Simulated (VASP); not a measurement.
# Mg4V8O25 (a cell with a defect) (O_i (4-fold void)) in VASP: single point with r2SCAN

Aim: the single point of Mg4V8O25 (a cell with a defect) (O_i (4-fold void)) with r2SCAN.

Program: VASP 6.6.1. These are calculated values, not measurements. Logs are shortened: lines on timing, memory, paths and dates and some standing lists are left out, and cuts for length are marked.

**1. The cell of the first run**

The cell holds a defect, 37 atoms: a = 7.803 Å, b = 11.231 Å, c = 10.462 Å, α = 41.97°, β = 88.64°, γ = 63.74°.

**2. Single point, r2SCAN**

Contents of POSCAR:

```
Mg4V8O25
1.0
   -1.4990721533      3.4675843769      6.8271733051
    8.3482204623      0.0000000000      7.5123507490
    9.8472926157      3.4675843769      0.6851774439
Mg V O
4 8 25
Direct
    0.2549794891      0.2411577115      0.2654029120
    0.2518382457      0.2520238660      0.7472138196
    0.7534935007      0.7543518960      0.2455616770
    0.7336695097      0.7624736831      0.7440870085
    0.0290982235      0.7747356387      0.4726591582
    0.0320580823      0.7785982434      0.9670150099
    0.5350827711      0.2793249837      0.4639858418
    0.5263735379      0.2774589978      0.9699428462
    0.4611893876      0.7292102021      0.0331763938
    0.4669501814      0.7159682877      0.5320829000
    0.9606673879      0.2088115849      0.0383731858
    0.9658799915      0.2245172824      0.5378768123
    0.3311201341      0.5598030044      0.1663834575
    0.3149072406      0.5767342535      0.6841318319
    0.8211237268      0.0561937777      0.1779110249
    0.8326824822      0.0582438002      0.6679539104
    0.1840439775      0.9104942276      0.3171322754
    0.1607164439      0.9480672486      0.8383465934
    0.6697245386      0.4420074169      0.3293314995
    0.6819019408      0.4126465922      0.8150050999
    0.0969371008      0.1896761831      0.4332081369
    0.0904415163      0.2147095914      0.9085932671
    0.5930474115      0.7152081814      0.4060032076
    0.5658581582      0.7207361240      0.9021305146
    0.0259883343      0.6132638027      0.4945054358
    0.0047408211      0.6214938882      0.9943099197
    0.5090280736      0.1220069578      0.4900550911
    0.5045271441      0.1347163780      0.9730614006
    0.4119294358      0.2827793090      0.1005369020
    0.4182210301      0.3049342301      0.5808356315
    0.9167034203      0.8079139761      0.0823733660
    0.8985061924      0.7961917058      0.5871130008
    0.4920318699      0.8794807070      0.0144149703
    0.4711782685      0.8667322866      0.5278326644
    0.9826276855      0.3812175801      0.0164258719
    0.9846312302      0.3868682279      0.5070409916
    0.8662386431      0.3036384437      0.1328601368
```

Contents of INCAR.step1:

```
PREC = Accurate
ENCUT = 520
ISMEAR = -1
SIGMA = 0.01
LREAL = Auto
LASPH = T
NELM = 100
NBANDS = 155
GGA = PE
ALGO = Normal
EDIFF = 1E-4
LWAVE = T
LCHARG = F
```

Contents of INCAR.step2:

```
PREC = Accurate
ENCUT = 520
EDIFF = 1E-7
ISMEAR = -1
SIGMA = 0.01
LREAL = Auto
LASPH = T
NELM = 100
ALGO = Normal
ISIF = 2
LWAVE = F
LCHARG = F
METAGGA = R2SCAN
LMIXTAU = T
NBANDS = 155
ISTART = 1
```

Contents of KPOINTS:

```
regular mesh
0
Gamma
  1 1 1
```

Potentials or basis: VASP PAW PBE potentials, release 64 (Mg, V_sv, O).

On the command line:

```
$ cat potpaw_PBE.64/Mg/POTCAR potpaw_PBE.64/V_sv/POTCAR potpaw_PBE.64/O/POTCAR > POTCAR
$ cp INCAR.step1 INCAR
$ mpirun -np 1 vasp_gam > vasp.out
$ cp INCAR.step2 INCAR
$ mpirun -np 1 vasp_gam > vasp.out
```

OUTCAR:

```text
PREC = Accurate
   ENCUT = 520
   EDIFF = 1E-7
   ISMEAR = -1
   LREAL = Auto
   LASPH = T
   NELM = 100
   ISIF = 2
   METAGGA = R2SCAN
   ISTART = 1

 ion  position               nearest neighbor table
   1  0.255  0.241  0.265-  29 1.98  21 1.99  27 2.11  34 2.20  26 2.23  35 2.23   4 3.32   4 3.62

   2  0.252  0.252  0.747-  22 1.98  30 2.03  28 2.12  25 2.12  36 2.18  33 2.18   3 3.47   3 3.47

   3  0.753  0.754  0.246-  23 1.97  31 1.99  33 2.15  36 2.15  25 2.23  28 2.23   2 3.47   2 3.47

   4  0.734  0.762  0.744-  32 1.98  24 1.99  27 2.11  34 2.20  26 2.23  35 2.23   1 3.32   1 3.62

   5  0.029  0.775  0.473-  32 1.64  25 1.66  15 1.83  14 1.83  17 2.07
   6  0.032  0.779  0.967-  31 1.63  26 1.68  13 1.84  16 1.84  18 2.06
   7  0.535  0.279  0.464-  30 1.63  27 1.68  13 1.83  16 1.83  19 2.06
   8  0.526  0.277  0.970-  29 1.64  28 1.66  15 1.83  14 1.83  20 2.07
   9  0.461  0.729  0.033-  24 1.62  33 1.68  18 1.84  19 1.84  13 2.07
  10  0.467  0.716  0.532-  23 1.63  34 1.68  17 1.83  20 1.83  14 2.06
  11  0.961  0.209  0.038-  22 1.65  20 1.82  17 1.82  35 1.86  37 1.87  15 2.03
  12  0.966  0.225  0.538-  21 1.62  36 1.68  18 1.84  19 1.84  16 2.07
  13  0.331  0.560  0.166-   7 1.83   6 1.84   9 2.07
  14  0.315  0.577  0.684-   8 1.83   5 1.83  10 2.06
  15  0.821  0.056  0.178-   8 1.83   5 1.83  11 2.03
  16  0.833  0.058  0.668-   7 1.83   6 1.84  12 2.07
  17  0.184  0.910  0.317-  11 1.82  10 1.83   5 2.07
  18  0.161  0.948  0.838-  12 1.84   9 1.84   6 2.06
  19  0.670  0.442  0.329-   9 1.84  12 1.84   7 2.06
  20  0.682  0.413  0.815-  11 1.82  10 1.83   8 2.07
  21  0.097  0.190  0.433-  12 1.62   1 1.99
  22  0.090  0.215  0.909-  11 1.65   2 1.98
  23  0.593  0.715  0.406-  10 1.63   3 1.97
  24  0.566  0.721  0.902-   9 1.62   4 1.99
  25  0.026  0.613  0.495-   5 1.66   2 2.12   3 2.23
  26  0.005  0.621  0.994-   6 1.68   4 2.23   1 2.23
  27  0.509  0.122  0.490-   7 1.68   4 2.11   1 2.11
  28  0.505  0.135  0.973-   8 1.66   2 2.12   3 2.23
  29  0.412  0.283  0.101-   8 1.64   1 1.98
  30  0.418  0.305  0.581-   7 1.63   2 2.03
  31  0.917  0.808  0.082-   6 1.63   3 1.99
  32  0.899  0.796  0.587-   5 1.64   4 1.98
  33  0.492  0.879  0.014-   9 1.68   3 2.15   2 2.18
  34  0.471  0.867  0.528-  10 1.68   1 2.20   4 2.20
  35  0.983  0.381  0.016-  37 1.46  11 1.86   4 2.23   1 2.23
  36  0.985  0.387  0.507-  12 1.68   3 2.15   2 2.18
  37  0.866  0.304  0.133-  35 1.46  11 1.87

  LATTYP: Found a base centered monoclinic cell.
 ALAT       =    13.9796298461
 B/A-ratio  =     0.4960910146
 C/A-ratio  =     0.8033604076
 COS(beta)  =    -0.4939279835

  Lattice vectors:

 A1 = (   1.4990721533,  -3.4675843769,  -6.8271733051)
 A2 = (   1.4990721534,   3.4675843769,  -6.8271733051)
 A3 = (   8.3482204623,  -0.0000000000,   7.5123507490)

Analysis of symmetry for initial positions (statically):
=====================================================================
 Subroutine PRICEL returns:
 Original cell was already a primitive cell.

 Routine SETGRP: Setting up the symmetry group for a
 base centered monoclinic supercell.

 Subroutine GETGRP returns: Found  1 space group operations
 (whereof  1 operations were pure point group operations)
 out of a pool of  4 trial point group operations.

The static configuration has the point symmetry C_1 .

Analysis of symmetry for dynamics (positions and initial velocities):
=====================================================================
 Subroutine PRICEL returns:
 Original cell was already a primitive cell.

 Routine SETGRP: Setting up the symmetry group for a
 base centered monoclinic supercell.

 Subroutine GETGRP returns: Found  1 space group operations
 (whereof  1 operations were pure point group operations)
 out of a pool of  4 trial point group operations.

The dynamic configuration has the point symmetry C_1 .

 Subroutine INISYM returns: Found  1 space group operations
 (whereof  1 operations are pure point group operations),
 and found     1 'primitive' translations

----------------------------------------------------------------------------------------

                                     Primitive cell

  volume of cell :     473.3690

  direct lattice vectors                    reciprocal lattice vectors
    -1.499072153  3.467584377  6.827173305    -0.055030454  0.144192598  0.061153476
     8.348220462  0.000000000  7.512350749     0.044992151 -0.144192598  0.083115875
     9.847292616  3.467584377  0.685177444     0.055030454  0.144192598 -0.061153476

  length of vectors
     7.802669676 11.230681131 10.462446244     0.166010854  0.172406634  0.166010854

  position of ions in fractional coordinates (direct lattice)
     0.254979489  0.241157712  0.265402912
     0.251838246  0.252023866  0.747213820
     0.753493501  0.754351896  0.245561677
     0.733669510  0.762473683  0.744087009
     0.029098224  0.774735639  0.472659158
     0.032058082  0.778598243  0.967015010
[... 29 lines left out ...]
     0.984631230  0.386868228  0.507040992
     0.866238643  0.303638444  0.132860137

  ion indices of the primitive-cell ions
   primitive index   ion index
                 1           1
                 2           2
                 3           3
                 4           4
                 5           5
                 6           6
[... 29 lines left out ...]
                36          36
                37          37

----------------------------------------------------------------------------------------

 KPOINTS: regular mesh

Automatic generation of k-mesh.
 Grid dimensions read from file:
 generate k-points for:    1    1    1

 Generating k-lattice:

  Cartesian coordinates                     Fractional coordinates (reciprocal lattice)
    -0.055030454  0.144192598  0.061153476     1.000000000  0.000000000  0.000000000
     0.044992151 -0.144192598  0.083115875     0.000000000  1.000000000  0.000000000
     0.055030454  0.144192598 -0.061153476    -0.000000000  0.000000000  1.000000000

  Length of vectors
     0.166010854  0.172406634  0.166010854

  Shift w.r.t. Gamma in fractional coordinates (k-lattice)
     0.000000000  0.000000000  0.000000000

 Subroutine IBZKPT returns following result:
 ===========================================

 Found      1 irreducible k-points:

 Following reciprocal coordinates:
            Coordinates               Weight
  0.000000  0.000000  0.000000      1.000000
   k-points           NKPTS =      1   k-points in BZ     NKDIM =      1   number of bands    NBANDS=    155
   number of dos      NEDOS =    301   number of ions     NIONS =     37
   total plane-waves  NPLWV = 403200
   dimension x,y,z NGX =    60 NGY =   84 NGZ =   80
   dimension x,y,z NGXF=   120 NGYF=  168 NGZF=  160
   ions per type =               4   8  25
   NGX,Y,Z   is equivalent  to a cutoff of  12.78, 12.43, 12.71 a.u.
   NGXF,Y,Z  is equivalent  to a cutoff of  25.57, 24.87, 25.42 a.u.
 SYSTEM =  unknown system
   PREC   = accura    normal or accurate (medium, high low for compatibility)
   ISTART =      1    job   : 0-new  1-cont  2-samecut
   ICHARG =      0    charge: 1-file 2-atom 10-const
   ISPIN  =      1    spin polarized calculation?
   LNONCOLLINEAR =      F non collinear calculations
   LSORBIT =      F    spin-orbit coupling
   LASPH  =      T    aspherical Exc in radial PAW
   ENCUT  =  520.0 eV  38.22 Ry    6.18 a.u.  14.51 20.88 19.45*2*pi/ulx,y,z
   NELM   =    100;   NELMIN=  2; NELMDL=  0     # of ELM steps
   EDIFF  = 0.1E-06   stopping-criterion for ELM
   LREAL  =      T    real-space projection
   EDIFFG = 0.1E-05   stopping-criterion for IOM
   NSW    =      0    number of steps for IOM
   IBRION =     -1    ionic relax: 0-MD 1-quasi-New 2-CG
   NFREE  =      0    steps in history (QN), initial steepest desc. (CG)
   ISIF   =      2    stress and relaxation
   ISYM   =      2    0-nonsym 1-usesym 2-fastsym
   POTIM  = 0.5000    time-step for ionic-motion
   TEBEG  =    0.0;   TEEND  =   0.0 temperature during run
   PSTRESS=    0.0 pullay stress
   NELECT =     262.0000    total number of electrons
   NUPDOWN=      -1.0000    fix difference up-down
   EMIN   =  10.00;   EMAX   =-10.00  energy-range for DOS
   EFERMI =   0.00;   METHOD = LEGACY
   ISMEAR =    -1;   SIGMA  =   0.01  broadening in eV -4-tet -1-fermi 0-gaus
   EFERMI_NEDOS =   21; number of points for ismear=-14 and -15
   IALGO  =     38    algorithm
   IMIX   =      4    mixing-type and parameters
     AMIX     =   0.40;   BMIX     =  1.00
     AMIX_MAG =   1.60;   BMIX_MAG =  1.00
  volume/ion in A,a.u.               =      12.79        86.34
  Fermi-wavevector in a.u.,A,eV,Ry     =   1.344132  2.540042 24.581530  1.806691
  Thomas-Fermi vector in A             =   2.472150
   LORBIT       =      0    0 simple, 1 ext, 2 COOP (PROOUT), +10 PAW based schemes
   METAGGA = R2SCAN    functional components
   LHFCALC =     F    Hartree Fock is set to
   AEXX    =    0.0000 exact exchange contribution
   IVDW    =     0    specifies the selected vdW correction
   LEPSILON=     F    determine dielectric tensor
   LRPA    =     F    only Hartree local field effects (RPA)
 non-spin polarized calculation
  energy-cutoff  :      520.00
  volume of cell :      473.37
 maximum number of plane-waves:      6373
 NGX is ok and might be reduce to    60
   NGX = 29   NGY = 41   NGZ = 39

 number of electron     262.0000003 magnetization

 Free energy of the ion-electron system (eV)
  ---------------------------------------------------
  ext. energy  EPLUGINS =         0.00000000
  ---------------------------------------------------
  free energy    TOTEN  =      -374.18199050 eV

  energy without entropy =     -374.18199050  energy(sigma->0) =     -374.18199050

 E-fermi :   1.6924     XC(G=0): -10.1604

 val. band max:        1.2996837847   @ k =   0.0000   0.0000   0.0000
 cond. band min:       3.2842657080   @ k =   0.0000   0.0000   0.0000
 fundamental gap:      1.9845819232
 Fermi energy:         1.6923505691

 k-point     1 :       0.0000    0.0000    0.0000
  band No.  band energies     occupation
      1     -66.0843      2.00000
      2     -65.9895      2.00000
      3     -65.9340      2.00000
      4     -65.8819      2.00000
      5     -65.8807      2.00000
      6     -65.8775      2.00000
[... 135 lines left out ...]
    142       4.5535      0.00000
    143       4.6080      0.00000
 [bands above 143 left out]

------------------------ aborting loop because EDIFF is reached ----------------------------------------

  FORCE on cell =-STRESS in cart. coord.  units (eV):
  Direction    XX          YY          ZZ          XY          YZ          ZX
  --------------------------------------------------------------------------------------
  -------------------------------------------------------------------------------------
  Total       10.6626195      9.0305555      6.3748076      0.0034539      0.0102794     -0.9900760
  in kB       36.0889873     30.5650599     21.5763444      0.0116903      0.0347919     -3.3510376
  external PRESSURE =      29.4101305 kB  Pullay stress =       0.0000000 kB

 VOLUME and BASIS-vectors are now :
 -----------------------------------------------------------------------------
  energy-cutoff  :      520.00
  volume of cell :      473.37
      direct lattice vectors                 reciprocal lattice vectors
    -1.499072153  3.467584377  6.827173305    -0.055030454  0.144192598  0.061153476
     8.348220462  0.000000000  7.512350749     0.044992151 -0.144192598  0.083115875
     9.847292616  3.467584377  0.685177444     0.055030454  0.144192598 -0.061153476

 POSITION                                       TOTAL-FORCE (eV/Angst)
 -----------------------------------------------------------------------------------
      4.24451      1.80447      3.73430         0.011400     -0.008807      0.003928
      9.08446      3.46430      4.12461         0.009297     -0.000596      0.010486
      7.58607      3.46431     10.97944        -0.007035      0.000388     -0.010957
     12.59272      5.12425     11.24669         0.011528      0.008698      0.001936
     11.07846      1.73989      6.34260        -0.040491      0.003623      0.067292
     15.97433      3.46437      6.73055        -0.142613     -0.000525      0.063487
[... 29 lines left out ...]
      6.74661      5.17250      9.97595         0.149441      0.001668      0.207732
      2.54460      3.46446      8.28603         0.351064      0.001147     -0.479393
 -----------------------------------------------------------------------------------
    total drift:                               -0.003247     -0.021848      0.006176

  FREE ENERGIE OF THE ION-ELECTRON SYSTEM (eV)
  ---------------------------------------------------
  free  energy   TOTEN  =      -374.1819905035 eV

  energy  without entropy=     -374.1819905035  energy(sigma->0) =     -374.18199050
```

It took 8.2 min on 1 thread of AMD EPYC 9R45 (Zen 5), shared host; peak memory 0.91 GiB.

Results:

| Quantity | Value |
| --- | --- |
| Free energy | -374.1820 eV |
| Pressure | 2.9 GPa |
| Largest force | 0.594 eV/Å |
| Band gap on the k mesh | 1.98 eV |

Forces in eV/Å, atoms in the order of the input:
```
Mg   0.011 -0.009  0.004
Mg   0.009 -0.001  0.010
Mg  -0.007  0.000 -0.011
Mg   0.012  0.009  0.002
V   -0.040  0.004  0.067
V   -0.143 -0.001  0.063
V   -0.163  0.000  0.074
V   -0.039 -0.003  0.075
V    0.112  0.016 -0.087
V    0.065 -0.004 -0.056
V   -0.092 -0.001 -0.001
V    0.110 -0.025 -0.085
O   -0.066 -0.006  0.022
O    0.019  0.001  0.037
O   -0.054  0.004 -0.003
O   -0.068  0.004  0.023
O    0.003 -0.010 -0.041
O    0.080  0.001 -0.021
O    0.049  0.003 -0.026
O    0.003  0.011 -0.041
O   -0.332  0.036  0.147
O   -0.226  0.002  0.128
O   -0.312  0.001  0.181
O   -0.333 -0.039  0.147
O   -0.176  0.016 -0.176
O   -0.132  0.002 -0.194
O   -0.142 -0.002 -0.191
O   -0.175 -0.015 -0.173
O    0.308  0.015 -0.137
O    0.367  0.002 -0.123
O    0.362  0.001 -0.112
O    0.306 -0.016 -0.135
O    0.149  0.001  0.206
O    0.149  0.002  0.157
O   -0.114  0.001  0.540
O    0.149  0.002  0.208
O    0.351  0.001 -0.479
```

Caveat: the k points lie up to 1.08 Å⁻¹ apart; the PAW data sets were made with another functional, which shifts forces and pressure a little.
